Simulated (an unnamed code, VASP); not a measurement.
# GaP: VASP beside the unnamed code, part 2 of 2

One calculation is typed for both programs; each brings its own data sets and cutoff. How far apart do they land? The cell is taken from a series of VASP runs on this material, whose earlier steps may have relaxed, scaled or displaced it; both programs get it as it stands.

VASP 6.6.1 and the unnamed code.

So far: The structure; the unnamed code: relaxation of cell and atoms, PBEsol with D3(BJ); VASP: relaxation of cell and atoms, PBEsol with D3(BJ).

### 4. Side by side

Known differences besides the potentials themselves: both relaxations stop at a tolerance, which leaves soft axes loose, and VASP keeps its plane-wave basis; the cutoff is 420 eV in the unnamed code and 450 eV in VASP; the unnamed code makes its cores anew for this functional, VASP keeps those of its PBE data sets; VASP leaves aspherical gradient terms in its spheres out (LASPH is not set), the unnamed code keeps them; the unnamed code adds a Pulay correction to the stress that steers its cell, VASP none. Total energies have different zeros and are not compared.

The two programs side by side:

| quantity | unnamed code | VASP | difference |
| --- | --- | --- | --- |
| volume (Å³) | 78.25 | 78.12 | +0.16 % |
| edge a after relaxation, in the typed setting (Å) | 3.798 | 3.796 | +0.06 % |
| edge c after relaxation, in the typed setting (Å) | 6.264 | 6.261 | +0.05 % |

The walks stopped with 0.05 GPa left in the unnamed code and 0.01 GPa in VASP; each walk ends within a tolerance, so the volume difference is uncertain by about these residues over the bulk modulus, most in soft cells.

### 5. VASP: zone-centre phonons, PBEsol with D3(BJ)

Second derivatives magnify differences that forces hide, and they need a tight electronic threshold.

INCAR reads:

```
SYSTEM = GaP
PREC = Accurate
ENCUT = 450
EDIFF = 1E-08
NELM = 100
ISMEAR = 0
SIGMA = 0.03
LREAL = .FALSE.
ALGO = Normal
GGA = PS
IVDW = 12
NBANDS = 24
LORBIT = 11
LWAVE = .FALSE.
LCHARG = .FALSE.
KPAR = 8
IBRION = 6
NFREE = 2
POTIM = 0.015
NSW = 1
ISIF = 2
```

POSCAR reads:

```
GaP
1.0
    3.7958235707      0.0000000000      0.0000000000
   -1.8979117853      3.2872796405      0.0000000000
    0.0000000000      0.0000000000      6.2607436257
Ga P
2 2
Direct
    0.3333333333      0.6666666667      0.0001473411
    0.6666666667      0.3333333333      0.5001473411
    0.3333333333      0.6666666667      0.3738526589
    0.6666666667      0.3333333333      0.8738526589
```

KPOINTS reads:

```
Automatic mesh
0
Gamma
10 10 6
0 0 0
```

The projector-augmented-wave data sets are Ga_d and P (PBE family, release 64).

On the command line:

```bash
$ mpirun -np 8 vasp_std
```

Numbers of over 12 decimals in the logs are rounded to 6 here.

What it wrote:

```text
[banner, memory and clock lines left out]
running    8 mpi-ranks, on    1 nodes
[...]
[... a notice as in an earlier step ...]

 [... a notice as in an earlier step ...]

 LDA part: xc-table for (Slater+PW92), standard interpolation
 POSCAR, INCAR and KPOINTS ok, starting setup
[...]
entering main loop
       N       E                     dE             d eps       ncg     rms          rms(c)
DAV:   1     0.231627132535E+03    0.23163E+03   -0.16333E+04  2704   0.208E+03
DAV:   2     0.464865114297E+01   -0.22698E+03   -0.22093E+03  2992   0.448E+02
DAV:   3    -0.197090100867E+02   -0.24358E+02   -0.24167E+02  3368   0.118E+02
DAV:   4    -0.203827728977E+02   -0.67376E+00   -0.67320E+00  3392   0.218E+01
[...]
DAV:  16    -0.197969576390E+02    0.29841E-07   -0.21090E-08  2392   0.215E-03    0.298E-03
DAV:  17    -0.197969575927E+02    0.46308E-07   -0.46088E-08  2768   0.203E-03    0.174E-04
DAV:  18    -0.197969575955E+02   -0.27467E-08   -0.61551E-09  1712   0.106E-03
   1 F= -.20963292E+02 E0= -.20963292E+02  d E =-.704326E-22
[... from here on, the cycles between the ionic steps are left out ...]
   2 F= -.20962123E+02 E0= -.20962123E+02  d E =-.417252E-20
   3 F= -.20962122E+02 E0= -.20962122E+02  d E =-.421797E-20
   4 F= -.20961871E+02 E0= -.20961871E+02  d E =-.477297E-18
   5 F= -.20961918E+02 E0= -.20961918E+02  d E =-.532263E-12
   6 F= -.20962075E+02 E0= -.20962075E+02  d E =-.119687E-21
   7 F= -.20962075E+02 E0= -.20962075E+02  d E =-.119047E-21
   8 F= -.20961817E+02 E0= -.20961817E+02  d E =-.186664E-12
   9 F= -.20961771E+02 E0= -.20961771E+02  d E =-.123296E-18
 Finite differences progress:
  Degree of freedom:   4/  4
  Displacement:        2/  2
  Total:               8/  8
```

Hardware: 8 MPI ranks of Intel Xeon 6975P-C (Granite Rapids), shared host.

OUTCAR, selected parts (step 5):

```text
 Edisp (eV)   -1.16637

 Edisp (eV)   -1.16630

  Total      -0.07484    -0.07484     0.15102    -0.00000     0.00000    -0.00000
  in kB      -1.53492    -1.53492     3.09733    -0.00000     0.00000    -0.00000
  external pressure =        0.01 kB  Pullay stress =        0.00 kB

 POSITION                                       TOTAL-FORCE (eV/Angst)
 -----------------------------------------------------------------------------------
     -0.00000      2.19152      0.00092        -0.000000     -0.000000     -0.101054
      1.89791      1.09576      3.13129         0.000000     -0.000000     -0.061118
     -0.00000      2.19152      2.32560        -0.000000      0.000000      0.204010
      1.89791      1.09576      5.47097        -0.000000      0.000000     -0.041837
 -----------------------------------------------------------------------------------
    total drift:                               -0.000000      0.000000     -0.000159

  FREE ENERGIE OF THE ION-ELECTRON SYSTEM (eV)
  ---------------------------------------------------
  free  energy   TOTEN  =       -20.9617712222 eV

  energy  without entropy=      -20.9617712222  energy(sigma->0) =      -20.96177122

[... 1 part as in an earlier step ...]

[... 2 further parts left out ...]
[key lines of the parts left out:]
E-fermi :   5.2351
```

### 6. The unnamed code: zone-centre phonons, PBEsol with D3(BJ)

The same cell, functional, mesh and smearing now go to the unnamed code, which takes its cutoff from its data sets.

The cell is taken from a series of VASP runs on this material, whose earlier steps may have relaxed, scaled or displaced it; both programs get it as it stands.

input.yaml reads:

```yaml
crystal:
  lattice:
    - [3.7958235707, 0.0, 0.0]
    - [-1.8979117853, 3.2872796405, 0.0]
    - [0.0, 0.0, 6.2607436257]
  atoms:
    - { symbol: Ga, position: [0.3333333333, 0.6666666667, 0.0001473411] }
    - { symbol: Ga, position: [0.6666666667, 0.3333333333, 0.5001473411] }
    - { symbol: P, position: [0.3333333333, 0.6666666667, 0.3738526589] }
    - { symbol: P, position: [0.6666666667, 0.3333333333, 0.8738526589] }
hamiltonian:
  xc: pbesol
  pseudopotentials: { kind: paw }
  dispersion: d3bj
kpoints:
  mp_grid: { grid: [10, 10, 6] }
scf:
  occupations: { method: gaussian, width: 0.03 }
phonons:
  method: dfpt
  qpoints: [[0, 0, 0]]
```

On the command line:

```bash
$ dft run input.yaml --threads 4 --pin off --max-ram 9216MiB --backend cpu --events-out ev --progress --plain --runs-dir out
```

What it wrote:

```text
[...]
Crystal: 4 atoms, lattice volume = 78.121 Å³
Basis set: ecut = 420 eV, 1521 PW (Γ), exchange–correlation on 54×54×96 points (8 copies of the dense FFT grid, shifted against one another)
Bands: 22, of which v1, the nominal top of the filled ones, is band 18 counted from 1 (17 counted from 0)
Symmetry: 12 space group operations
k-points: 172 of 600 (irreducible under 2 space group operations, time reversal used)
[...]
non-analytic LO–TO correction: not included (Born effective charges unavailable; polar crystals: no LO–TO splitting at Γ)
--- Phonons (arbitrary-q DFPT): 1 explicit q-point ---
  q = [0, 0, 0] (of the zone-centre solve; hermiticity 4.07e-6, symmetrization 2.34e-6): -0.00 0.00 0.00 71.46 71.46 234.01 363.03 363.03 367.55 370.40 370.40 380.37
  sum rule: each row above includes the acoustic sum rule's correction from the zone centre's row sums; it moved no ω² by more than (0.74 cm⁻¹)²
[key lines of the parts left out:]
SCF converged after 9 iterations
Free energy (F): -8969.229807 eV
Fermi energy:    8.240962 eV
```

The job ended after 34 s (4 threads of Arm Neoverse V2, shared host; peak memory 1.3 GiB; 2.2 min of CPU time).

### 7. Side by side

What differs besides the data sets and the points named for the pairs above, as far as they apply: the unnamed code takes the dispersion share of the force constants at frozen C6 weights, VASP differentiates the full forces; VASP uses finite displacements, the unnamed code perturbation theory. Total energies have different zeros and are not compared.

The two programs side by side:

| quantity | unnamed code | VASP | difference |
| --- | --- | --- | --- |
| optical mode 1 to 2 (cm⁻¹) | 71.5 | 71.9 | -0.65 % |
| optical mode 3 (cm⁻¹) | 234.0 | 233.5 | +0.22 % |
| optical mode 4 to 5 (cm⁻¹) | 363.0 | 360.7 | +0.63 % |
| optical mode 6 (cm⁻¹) | 367.6 | 365.3 | +0.61 % |
| optical mode 7 to 8 (cm⁻¹) | 370.4 | 368.3 | +0.58 % |
| optical mode 9 (cm⁻¹) | 380.4 | 379.5 | +0.24 % |

Modes are paired by rising frequency and degeneracy, not by their patterns, so a pair may still set unlike modes beside each other.

### 8. VASP: relaxation of cell and atoms, r2SCAN

The relaxed volume is the usual yardstick between codes: its relative difference is about their pressure difference at one cell divided by the bulk modulus. The cell compared in this pair holds 80.94 Å³, against 78.12 Å³ for the pair before.

INCAR reads:

```
SYSTEM = GaP
PREC = Accurate
ENCUT = 450
EDIFF = 1E-07
NELM = 100
ISMEAR = 0
SIGMA = 0.03
LREAL = .FALSE.
ALGO = Normal
METAGGA = R2SCAN
LASPH = .TRUE.
NBANDS = 24
LORBIT = 11
LWAVE = .FALSE.
LCHARG = .FALSE.
KPAR = 8
IBRION = 2
NSW = 50
ISIF = 3
EDIFFG = -0.002
```

POSCAR reads:

```
GaP
1.0
    3.8417188846      0.0000000000      0.0000000000
   -1.9208594423      3.3270261483      0.0000000000
    0.0000000000      0.0000000000      6.3329327300
Ga P
2 2
Direct
    0.3333333333      0.6666666667      0.0000544900
    0.6666666667      0.3333333333      0.5000544900
    0.3333333333      0.6666666667      0.3739455100
    0.6666666667      0.3333333333      0.8739455100
```

KPOINTS is that of step 5.

On the command line:

```bash
$ mpirun -np 8 vasp_std
```

What it wrote:

```text
[banner, memory and clock lines left out]
running    8 mpi-ranks, on    1 nodes
[...]
[... a notice as in an earlier step ...]

 [... a notice as in an earlier step ...]

 LDA part: xc-table for (None), standard interpolation
 POSCAR, INCAR and KPOINTS ok, starting setup
[...]
entering main loop
       N       E                     dE             d eps       ncg     rms          rms(c)
DAV:   1     0.206146578023E+03    0.20615E+03   -0.16657E+04  2696   0.211E+03
DAV:   2    -0.224654857414E+02   -0.22861E+03   -0.22240E+03  2976   0.457E+02
DAV:   3    -0.467520205390E+02   -0.24287E+02   -0.23995E+02  3328   0.120E+02
DAV:   4    -0.474294055612E+02   -0.67739E+00   -0.67660E+00  3288   0.222E+01
[...]
DAV:  15    -0.428878936081E+02   -0.44747E-06   -0.28337E-08  1808   0.237E-03    0.130E-03
DAV:  16    -0.428878937437E+02   -0.13565E-06   -0.65347E-09  1752   0.957E-04    0.104E-04
DAV:  17    -0.428878937834E+02   -0.39712E-07   -0.20607E-09  1608   0.421E-04
   1 F= -.42887894E+02 E0= -.42887894E+02  d E =-.428879E+02
[... from here on, the cycles between the ionic steps are left out ...]
   2 F= -.42887902E+02 E0= -.42887902E+02  d E =-.822930E-05
   3 F= -.42887902E+02 E0= -.42887902E+02  d E =-.822727E-05
   4 F= -.42887902E+02 E0= -.42887902E+02  d E =-.783602E-05
   5 F= -.42887902E+02 E0= -.42887902E+02  d E =-.761945E-06
 trial-energy change:   -0.000001  1 .order   -0.000001   -0.000001   -0.000000
 step:   1.2348(harm=  1.2348)  dis= 0.00011  next Energy=   -42.887902 (dE=-0.531E-06)
 reached required accuracy - stopping structural energy minimisation
```

Parts of OUTCAR (step 8):

```text
  Total        0.0000523      0.0000523      0.0012582      0.0000000      0.0000000      0.0000000
  in kB        0.0010348      0.0010348      0.0249104      0.0000000      0.0000000      0.0000000
  external PRESSURE =       0.0089933 kB  Pullay stress =       0.0000000 kB

 POSITION                                       TOTAL-FORCE (eV/Angst)
 -----------------------------------------------------------------------------------
     -0.00000      2.21757      0.00038         0.000000     -0.000000      0.000433
      1.92048      1.10879      3.16736        -0.000000      0.000000      0.000433
     -0.00000      2.21757      2.36852         0.000000      0.000000     -0.000433
      1.92048      1.10879      5.53550         0.000000      0.000000     -0.000433
 -----------------------------------------------------------------------------------
    total drift:                                0.000001      0.000002     -0.015136

  FREE ENERGIE OF THE ION-ELECTRON SYSTEM (eV)
  ---------------------------------------------------
  free  energy   TOTEN  =       -42.8879023814 eV

  energy  without entropy=      -42.8879023814  energy(sigma->0) =      -42.88790238

[... 2 parts as in an earlier step ...]

[... 2 further parts left out ...]
[key lines of the parts left out:]
E-fermi :   4.7057
```

### 9. The unnamed code: relaxation of cell and atoms, r2SCAN

The same cell, functional, mesh and smearing now go to the unnamed code, which takes its cutoff from its data sets.

The cell is taken from a series of VASP runs on this material, whose earlier steps may have relaxed, scaled or displaced it; both programs get it as it stands.

input.yaml reads:

```yaml
crystal:
  lattice:
    - [3.8417188846, 0.0, 0.0]
    - [-1.9208594423, 3.3270261483, 0.0]
    - [0.0, 0.0, 6.33293273]
  atoms:
    - { symbol: Ga, position: [0.3333333333, 0.6666666667, 5.449e-05] }
    - { symbol: Ga, position: [0.6666666667, 0.3333333333, 0.50005449] }
    - { symbol: P, position: [0.3333333333, 0.6666666667, 0.37394551] }
    - { symbol: P, position: [0.6666666667, 0.3333333333, 0.87394551] }
hamiltonian:
  xc: r2scan
  pseudopotentials: { kind: paw }
kpoints:
  mp_grid: { grid: [10, 10, 6] }
scf:
  occupations: { method: gaussian, width: 0.03 }
relax:
  f_tol: 0.01
  max_steps: 60
  cell: { stress_tol: 0.05 }
output:
  forces: true
  stress: true
```

On the command line:

```bash
$ dft run input.yaml --threads 4 --pin off --max-ram 9216MiB --backend cpu --events-out ev --progress --plain --runs-dir out
```

What it wrote:

```text
[...]
Crystal: 4 atoms, lattice volume = 80.944 Å³
Basis set: ecut = 500 eV, 2033 PW (Γ), exchange–correlation on 120×120×192 points (64 copies of the dense FFT grid, shifted against one another)
Bands: 22, of which v1, the nominal top of the filled ones, is band 18 counted from 1 (17 counted from 0)
Symmetry: 12 space group operations
[...]
--- Relaxed structure (2 steps of the walk, 2 accepted, 1 SCFs on fresh bases) ---
[...]
cell:  # Å, volume = 80.9953 Å³
    - [3.841362, 0.0, 0.0]
    - [-1.920681, 3.326717, 0.0]
    - [0.0, 0.0, 6.338094]
  atoms:
    - { symbol: Ga, position: [0.333333, 0.666667, 0.000146229] }
    - { symbol: Ga, position: [0.666667, 0.333333, 0.500146] }
    - { symbol: P, position: [0.333333, 0.666667, 0.373854] }
    - { symbol: P, position: [0.666667, 0.333333, 0.873854] }
[key lines of the parts left out:]
SCF converged after 6 iterations
Free energy (F): -9100.929493 eV
Fermi energy:    7.873682 eV
P = ⅓ Tr σ = 0.0171 GPa (0.171 kbar)
```

The job ended after 12 s (4 threads; peak memory 0.55 GiB).

### 10. Differences

What differs besides the data sets and the points named for the pairs above, as far as they apply: VASP keeps PBE cores, the unnamed code makes them for the functional; the cutoff is 500 eV in the unnamed code and 450 eV in VASP. Total energies have different zeros and are not compared.

Both answers:

| quantity | unnamed code | VASP | difference |
| --- | --- | --- | --- |
| volume (Å³) | 81.00 | 80.93 | +0.09 % |
| edge a after relaxation, in the typed setting (Å) | 3.841 | 3.841 | +0.01 % |
| edge c after relaxation, in the typed setting (Å) | 6.338 | 6.334 | +0.06 % |

The walks stopped with 0.02 GPa left in the unnamed code and 0.00 GPa in VASP; each walk ends within a tolerance, so the volume difference is uncertain by about these residues over the bulk modulus, most in soft cells.

### 11. Summary of results

```
difference in volume (relaxation of cell and atoms, PBEsol with D3(BJ))                                                          : 0.16 %
r.m.s. difference of the optical zone-centre modes, each program's sorted by frequency (zone-centre phonons, PBEsol with D3(BJ)) : 1.7 cm⁻¹
difference in optical mode 1 to 2 (zone-centre phonons, PBEsol with D3(BJ))                                                      : -0.7 %
difference in volume (relaxation of cell and atoms, r2SCAN)                                                                      : 0.087 %
```

**Reading.** The difference in volume is 0.16 % (relaxation of cell and atoms, PBEsol with D3(BJ)), within the 1.2 % picked in this series as the mark of a large difference, as far as the stopping tolerances let one tell. Among the rows given in per cent, the largest difference of the zone-centre phonons, PBEsol with D3(BJ) pair is in optical mode 1 to 2, -0.7 %. 1 further run of this series is not shown here. How closely two codes agree says nothing of how well the functional describes the real material.

[Lines on the potential files, build, host, timing and source positions are cut from VASP's logs without a mark.]

[Logs are printed without paths, hosts, clocks, repeated set-up lines and the standing remarks that a program may print on its own settings, such as how far it seeks lower states.]

[Hosts, paths, dates, database ids (printed as entryN), source tags and the programs' standing remarks are cut or masked in the printed files.]
